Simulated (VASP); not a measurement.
Set up this calculation in VASP 6.6.1, as the native input.

```
Task                   : single point
Functional             : LDA
Potentials or basis    : VASP PAW LDA potentials, release 64 (In_d, Cu)
Cutoff                 : 520 eV
k mesh                 : 5 × 5 × 3
Occupations            : methfessel-paxton, width 0.1 eV
Spin                   : no spin polarisation
Dipole correction      : no
Further INCAR settings : ALGO = Fast; EDIFF = 1e-06; NBANDS = 44
```

The structure of InCu2 lies in POSCAR:

```
InCu2
1.0
    4.2943000000      0.0000000000      0.0000000000
   -2.1471500000      3.7189728900      0.0000000000
    0.0000000000      0.0000000000      5.2328000000
In Cu
2 4
Direct
    0.3633333333      0.6666666667      0.7500000000
    0.6666666667      0.3333333333      0.2500000000
    0.3333333333      0.6666666667      0.2500000000
    0.6666666667      0.3333333333      0.7500000000
    0.0000000000      0.0000000000      0.0000000000
    0.0000000000      0.0000000000      0.5000000000
```

The input as run:

INCAR

```
SYSTEM = InCu2
ALGO = Fast
EDIFF = 1E-6
ENCUT = 520
GGA = CA
ISIF = 2
ISMEAR = 1
LASPH = .TRUE.
LCHARG = .FALSE.
LREAL = .FALSE.
LWAVE = .FALSE.
NBANDS = 44
NELM = 100
PREC = Accurate
SIGMA = 0.1
```

KPOINTS

```
k-points
0
G
  5 5 3
  0 0 0
```

Potentials or basis: VASP PAW LDA potentials, release 64 (In_d, Cu).

Launch:

```console
$ cat potpaw_LDA.64/In_d/POTCAR potpaw_LDA.64/Cu/POTCAR > POTCAR
$ mpirun -np 1 vasp_std > vasp.out
```

Results of the run:

```
Pressure               : 2.7 GPa
Largest force          : 1.297 eV/Å
Band gap on the k mesh : none (metal or under the smearing width)
```

Caveat: the k mesh is coarse (spacing up to 0.40 Å⁻¹), so the values aren't converged; forces of over 1 eV/Å show positions far from the minimum, so gaps and moduli don't describe the material at rest.

It took 110 s on 1 thread of Intel(R) Xeon(R) Platinum 8488C (Sapphire Rapids), with other jobs on the host, peak memory 0.21 GiB.
